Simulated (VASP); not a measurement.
Here is a VASP 6.6.1 calculation.

The input INCAR:

```
PREC     = Accurate       # precision mode
ENCUT    = 520            # plane-wave cutoff, eV
EDIFF    = 1E-6           # SCF threshold, eV
ISMEAR   = 0              # smearing method
SIGMA    = 0.1            # smearing width, eV
LREAL    = False          # projectors in reciprocal space
LASPH    = True           # aspherical terms in the spheres
NELM     = 60             # most SCF steps
ALGO     = Normal         # electronic algorithm
ISIF     = 2              # what is computed and relaxed
LWAVE    = False          # write WAVECAR
LCHARG   = False          # write CHGCAR
GGA      = PS             # functional
NBANDS   = 14             # bands
```

The input KPOINTS:

```
regular mesh
0
Gamma
  4 4 4
```

POSCAR

```
LaMg
1.0
    3.9650000000      0.0000000000      0.0000000000
    0.0000000000      3.9650000000      0.0000000000
    0.0000000000      0.0000000000      3.9650000000
La Mg
1 1
Direct
    0.5000000000      0.5000000000      0.5000000000
    0.0000000000      0.0000000000      0.0000000000
```

Potentials or basis: VASP PAW PBE potentials, release 64 (La, Mg).

Run with:

```bash
$ cat potpaw_PBE.64/La/POTCAR potpaw_PBE.64/Mg/POTCAR > POTCAR
$ mpirun -np 1 vasp_std > vasp.out
```

(1) Predict the pressure.

(2) Estimate the band gap on the k mesh.

Answers

(1) -2.1 GPa.

(2) none (metal or under the smearing width).

Caveat: the k mesh is coarse (spacing up to 0.40 Å⁻¹), so the values aren't converged; the PAW data sets were made with another functional, which shifts forces and pressure a little.

Timing: the PBEsol single point behind this (2 atoms in its input) took 8 s of wall time on one MPI rank of AMD EPYC 9R45 (Zen 5). The host was shared with other jobs, which can slow a run.
